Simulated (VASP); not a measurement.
# Si (P6_3/mmc) in VASP: further runs

Si is run at these levels: r2SCAN; tasks: single point.

Everything below comes from runs of VASP 6.6.1. Logs are shortened: lines on timing, memory, paths and dates and some standing lists are left out, and cuts for length are marked.

## 1. The cell of the first run

Symmetry: P6_3/mmc, No. 194, hexagonal system. The conventional cell has a = 3.659 Å, b = 3.659 Å, c = 6.449 Å, α = 90.00°, β = 90.00°, γ = 120.00°. Within 3.0 Å of Si (site symmetry 3m) lie 4 Si at 2.29 to 2.35 Å.

This isn't the form of Si at room conditions, which is diamond.

## 2. Single point, r2SCAN (biaxial strain in the a-b plane: -4.5 %, then relaxed in part)

Input file POSCAR:

```
Si
1.0
    3.6594724815      0.0000000000      0.0000000000
   -1.8297362408      3.1691961335      0.0000000000
    0.0000000000      0.0000000000      6.4490230094
Si
4
Direct
    0.3333333333      0.6666666667      0.0675034033
    0.6666666667      0.3333333333      0.5675034033
    0.3333333333      0.6666666667      0.4324965967
    0.6666666667      0.3333333333      0.9324965967
```

Input file INCAR.step1:

```
SYSTEM = Si
PREC = Accurate
ENCUT = 520
ISMEAR = 0
SIGMA = 0.02
LREAL = .FALSE.
LASPH = .TRUE.
NELM = 100
NBANDS = 16
GGA = PE
ALGO = Normal
EDIFF = 1E-4
LWAVE = .TRUE.
LCHARG = .FALSE.
```

Input file INCAR.step2:

```
SYSTEM = Si
PREC = Accurate
ENCUT = 520
EDIFF = 1E-7
ISMEAR = 0
SIGMA = 0.02
LREAL = .FALSE.
LASPH = .TRUE.
NELM = 100
ALGO = Normal
ISIF = 2
LWAVE = .FALSE.
LCHARG = .FALSE.
METAGGA = R2SCAN
LMIXTAU = .TRUE.
NBANDS = 16
ISTART = 1
```

Input file KPOINTS:

```
regular mesh
0
G
  12 12 4
  0 0 0
```

Potentials or basis: VASP PAW PBE potentials, release 64 (Si).

Started as:

```console
cat potpaw_PBE.64/Si/POTCAR > POTCAR
cp INCAR.step1 INCAR
mpirun -np 1 vasp_std > vasp.out
cp INCAR.step2 INCAR
mpirun -np 1 vasp_std > vasp.out
```

OUTCAR:

```text
SYSTEM = Si
   PREC = Accurate
   ENCUT = 520
   EDIFF = 1E-7
   ISMEAR = 0
   LREAL = .FALSE.
   LASPH = .TRUE.
   NELM = 100
   ISIF = 2
   METAGGA = R2SCAN
   ISTART = 1

 ion  position               nearest neighbor table
   1  0.333  0.667  0.068-   4 2.29   4 2.29   4 2.29   3 2.35
   2  0.667  0.333  0.568-   3 2.29   3 2.29   3 2.29   4 2.35
   3  0.333  0.667  0.432-   2 2.29   2 2.29   2 2.29   1 2.35
   4  0.667  0.333  0.932-   1 2.29   1 2.29   1 2.29   2 2.35

  LATTYP: Found a hexagonal cell.
 ALAT       =     3.6594724815
 C/A-ratio  =     1.7622821437

  Lattice vectors:

 A1 = (   3.6594724815,   0.0000000000,   0.0000000000)
 A2 = (  -1.8297362408,   3.1691961335,   0.0000000000)
 A3 = (   0.0000000000,   0.0000000000,   6.4490230094)

Analysis of symmetry for initial positions (statically):
=====================================================================
 Subroutine PRICEL returns:
 Original cell was already a primitive cell.

 Routine SETGRP: Setting up the symmetry group for a
 hexagonal supercell.

 Subroutine GETGRP returns: Found 24 space group operations
 (whereof 12 operations were pure point group operations)
 out of a pool of 24 trial point group operations.

The static configuration has the point symmetry D_3d.
 The point group associated with its full space group is D_6h.

Analysis of symmetry for dynamics (positions and initial velocities):
=====================================================================
 Subroutine PRICEL returns:
 Original cell was already a primitive cell.

 Routine SETGRP: Setting up the symmetry group for a
 hexagonal supercell.

 Subroutine GETGRP returns: Found 24 space group operations
 (whereof 12 operations were pure point group operations)
 out of a pool of 24 trial point group operations.

The dynamic configuration has the point symmetry D_3d.
 The point group associated with its full space group is D_6h.

 Subroutine INISYM returns: Found 24 space group operations
 (whereof 12 operations are pure point group operations),
 and found     1 'primitive' translations

----------------------------------------------------------------------------------------

                                     Primitive cell

  volume of cell :      74.7931

  direct lattice vectors                    reciprocal lattice vectors
     3.659472481  0.000000000  0.000000000     0.273263429  0.157768715  0.000000000
    -1.829736241  3.169196133  0.000000000     0.000000000  0.315537429  0.000000000
     0.000000000  0.000000000  6.449023009     0.000000000  0.000000000  0.155062247

  length of vectors
[... 92 lines left out ...]
   ISIF   =      2    stress and relaxation
   ISYM   =      2    0-nonsym 1-usesym 2-fastsym
   POTIM  = 0.5000    time-step for ionic-motion
   TEBEG  =    0.0;   TEEND  =   0.0 temperature during run
   PSTRESS=    0.0 pullay stress
   NELECT =      16.0000    total number of electrons
   NUPDOWN=      -1.0000    fix difference up-down
   EMIN   =  10.00;   EMAX   =-10.00  energy-range for DOS
   EFERMI =   0.00;   METHOD = LEGACY
   ISMEAR =     0;   SIGMA  =   0.02  broadening in eV -4-tet -1-fermi 0-gaus
   EFERMI_NEDOS =   21; number of points for ismear=-14 and -15
   IALGO  =     38    algorithm
   IMIX   =      4    mixing-type and parameters
     AMIX     =   0.40;   BMIX     =  1.00
     AMIX_MAG =   1.60;   BMIX_MAG =  1.00
  volume/ion in A,a.u.               =      18.70       126.18
  Fermi-wavevector in a.u.,A,eV,Ry     =   0.979101  1.850233 13.043082  0.958639
  Thomas-Fermi vector in A             =   2.109928
   LORBIT       =      0    0 simple, 1 ext, 2 COOP (PROOUT), +10 PAW based schemes
   METAGGA = R2SCAN    functional components
   LHFCALC =     F    Hartree Fock is set to
   AEXX    =    0.0000 exact exchange contribution
   IVDW    =     0    specifies the selected vdW correction
   LEPSILON=     F    determine dielectric tensor
   LRPA    =     F    only Hartree local field effects (RPA)
 non-spin polarized calculation
 Gauss-broadening in eV      SIGMA  =   0.02
  energy-cutoff  :      520.00
  volume of cell :       74.79
 maximum number of plane-waves:      2038
 NGX is ok and might be reduce to    28
   NGX = 13   NGY = 13   NGZ = 23

 number of electron      15.9999999 magnetization

 Free energy of the ion-electron system (eV)
  ---------------------------------------------------
  ext. energy  EPLUGINS =         0.00000000
  ---------------------------------------------------
  free energy    TOTEN  =       -34.79271894 eV

  energy without entropy =      -34.79271894  energy(sigma->0) =      -34.79271894

 E-fermi :   7.0984     XC(G=0): -10.1355

 val. band max:        7.0011753651   @ k =   0.0000   0.0000   0.0000
 cond. band min:       7.2824904257   @ k =   0.3333   0.3333   0.0000
 fundamental gap:      0.2813150605
 Fermi energy:         7.0984177303

 k-point     1 :       0.0000    0.0000    0.0000
  band No.  band energies     occupation
      1      -6.5769      2.00000
      2      -4.3193      2.00000
      3      -1.3339      2.00000
      4       5.5201      2.00000
      5       5.5201      2.00000
      6       5.8276      2.00000
[... 433 lines left out ...]
      3      -0.4003      2.00000
      4       1.4535      2.00000
      5       1.8299      2.00000
      6       4.1334      2.00000
[... 8 lines left out ...]
     15      14.5958      0.00000
     16      15.3013      0.00000

 [... further k-points ...]

------------------------ aborting loop because EDIFF is reached ----------------------------------------

  FORCE on cell =-STRESS in cart. coord.  units (eV):
  Direction    XX          YY          ZZ          XY          YZ          ZX
  --------------------------------------------------------------------------------------
  -------------------------------------------------------------------------------------
  Total        5.6755304      5.6755304     -0.1652994     -0.0000000      0.0000000      0.0000000
  in kB      121.5781443    121.5781443     -3.5409551     -0.0000000      0.0000000      0.0000000
  external PRESSURE =      79.8717778 kB  Pullay stress =       0.0000000 kB

 VOLUME and BASIS-vectors are now :
 -----------------------------------------------------------------------------
  energy-cutoff  :      520.00
  volume of cell :       74.79
      direct lattice vectors                 reciprocal lattice vectors
     3.659472481  0.000000000  0.000000000     0.273263429  0.157768715  0.000000000
    -1.829736241  3.169196133  0.000000000     0.000000000  0.315537429  0.000000000
     0.000000000  0.000000000  6.449023009     0.000000000  0.000000000  0.155062247

 POSITION                                       TOTAL-FORCE (eV/Angst)
 -----------------------------------------------------------------------------------
     -0.00000      2.11280      0.43533        -0.000000      0.000000     -0.007903
      1.82974      1.05640      3.65984         0.000000     -0.000000     -0.007903
     -0.00000      2.11280      2.78918        -0.000000      0.000000      0.007903
      1.82974      1.05640      6.01369         0.000000      0.000000      0.007903
 -----------------------------------------------------------------------------------
    total drift:                               -0.000000      0.000000     -0.000000

  FREE ENERGIE OF THE ION-ELECTRON SYSTEM (eV)
  ---------------------------------------------------
  free  energy   TOTEN  =       -34.7927189448 eV

  energy  without entropy=      -34.7927189448  energy(sigma->0) =      -34.79271894
```

OUTCAR.step1:

```text
SYSTEM = Si
   PREC = Accurate
   ENCUT = 520
   ISMEAR = 0
   LREAL = .FALSE.
   LASPH = .TRUE.
   NELM = 100
[... 687 lines left out ...]
      1.82974      1.05640      3.65984         0.000000      0.000000      0.038222
     -0.00000      2.11280      2.78918         0.000000     -0.000000     -0.038222
      1.82974      1.05640      6.01369        -0.000000      0.000000     -0.038222
 -----------------------------------------------------------------------------------
    total drift:                               -0.000000      0.000000     -0.000000

  FREE ENERGIE OF THE ION-ELECTRON SYSTEM (eV)
  ---------------------------------------------------
  free  energy   TOTEN  =       -21.3552576925 eV

  energy  without entropy=      -21.3552576921  energy(sigma->0) =      -21.35525769
```

OSZICAR.step1:

```text
N       E                     dE             d eps       ncg     rms          rms(c)
DAV:   1     0.255981957349E+02    0.25598E+02   -0.59832E+03  1824   0.823E+02
DAV:   2    -0.200411883698E+02   -0.45639E+02   -0.41428E+02  2552   0.123E+02
DAV:   3    -0.218259130614E+02   -0.17847E+01   -0.17735E+01  2424   0.223E+01
DAV:   4    -0.218449084035E+02   -0.18995E-01   -0.18988E-01  2344   0.300E+00
DAV:   5    -0.218452175882E+02   -0.30918E-03   -0.30916E-03  2440   0.356E-01    0.754E+00
DAV:   6    -0.214962663459E+02    0.34895E+00   -0.16028E-01  2168   0.200E+00    0.459E+00
DAV:   7    -0.213536960526E+02    0.14257E+00   -0.30997E-01  2264   0.282E+00    0.382E-01
DAV:   8    -0.213548718938E+02   -0.11758E-02   -0.28570E-02  2144   0.958E-01    0.173E-01
DAV:   9    -0.213551118260E+02   -0.23993E-03   -0.91631E-04  2400   0.186E-01    0.982E-02
DAV:  10    -0.213552440849E+02   -0.13226E-03   -0.17208E-04  1992   0.695E-02    0.287E-02
DAV:  11    -0.213552576925E+02   -0.13608E-04   -0.55466E-05  1520   0.433E-02
   1 F= -.21355258E+02 E0= -.21355258E+02  d E =-.378990E-09
```

It took 3.3 min on 1 thread of Intel Xeon Platinum 8259CL at 2.50GHz (Skylake/Cascade Lake), shared host; peak memory 0.21 GiB.

What came out:

```yaml
Free_energy: -34.7927 eV
Pressure: 8.0 GPa
Largest_force: 0.008 eV/Å
Band_gap_on_the_k_mesh: 0.28 eV (least direct gap 1.42 eV)
```

Forces in eV/Å, atoms in the order of the input:
```
Si   0.000  0.000 -0.008
Si   0.000  0.000 -0.008
Si   0.000  0.000  0.008
Si   0.000  0.000  0.008
```

Stress tensor (GPa, compression positive):
```
12.16  0.00  0.00
 0.00 12.16  0.00
 0.00  0.00 -0.35
```

Caveat: the cell differs from its parent crystal (biaxial strain in the a-b plane: -4.5 %, then relaxed in part); the stress differs along the axes, from -0 to 12 GPa; semilocal functionals underestimate gaps, and a narrow one can read as zero; the PAW data sets were made with another functional, which shifts forces and pressure a little. A k mesh can miss the band edges.

(Part 1 of 2 ends here.)
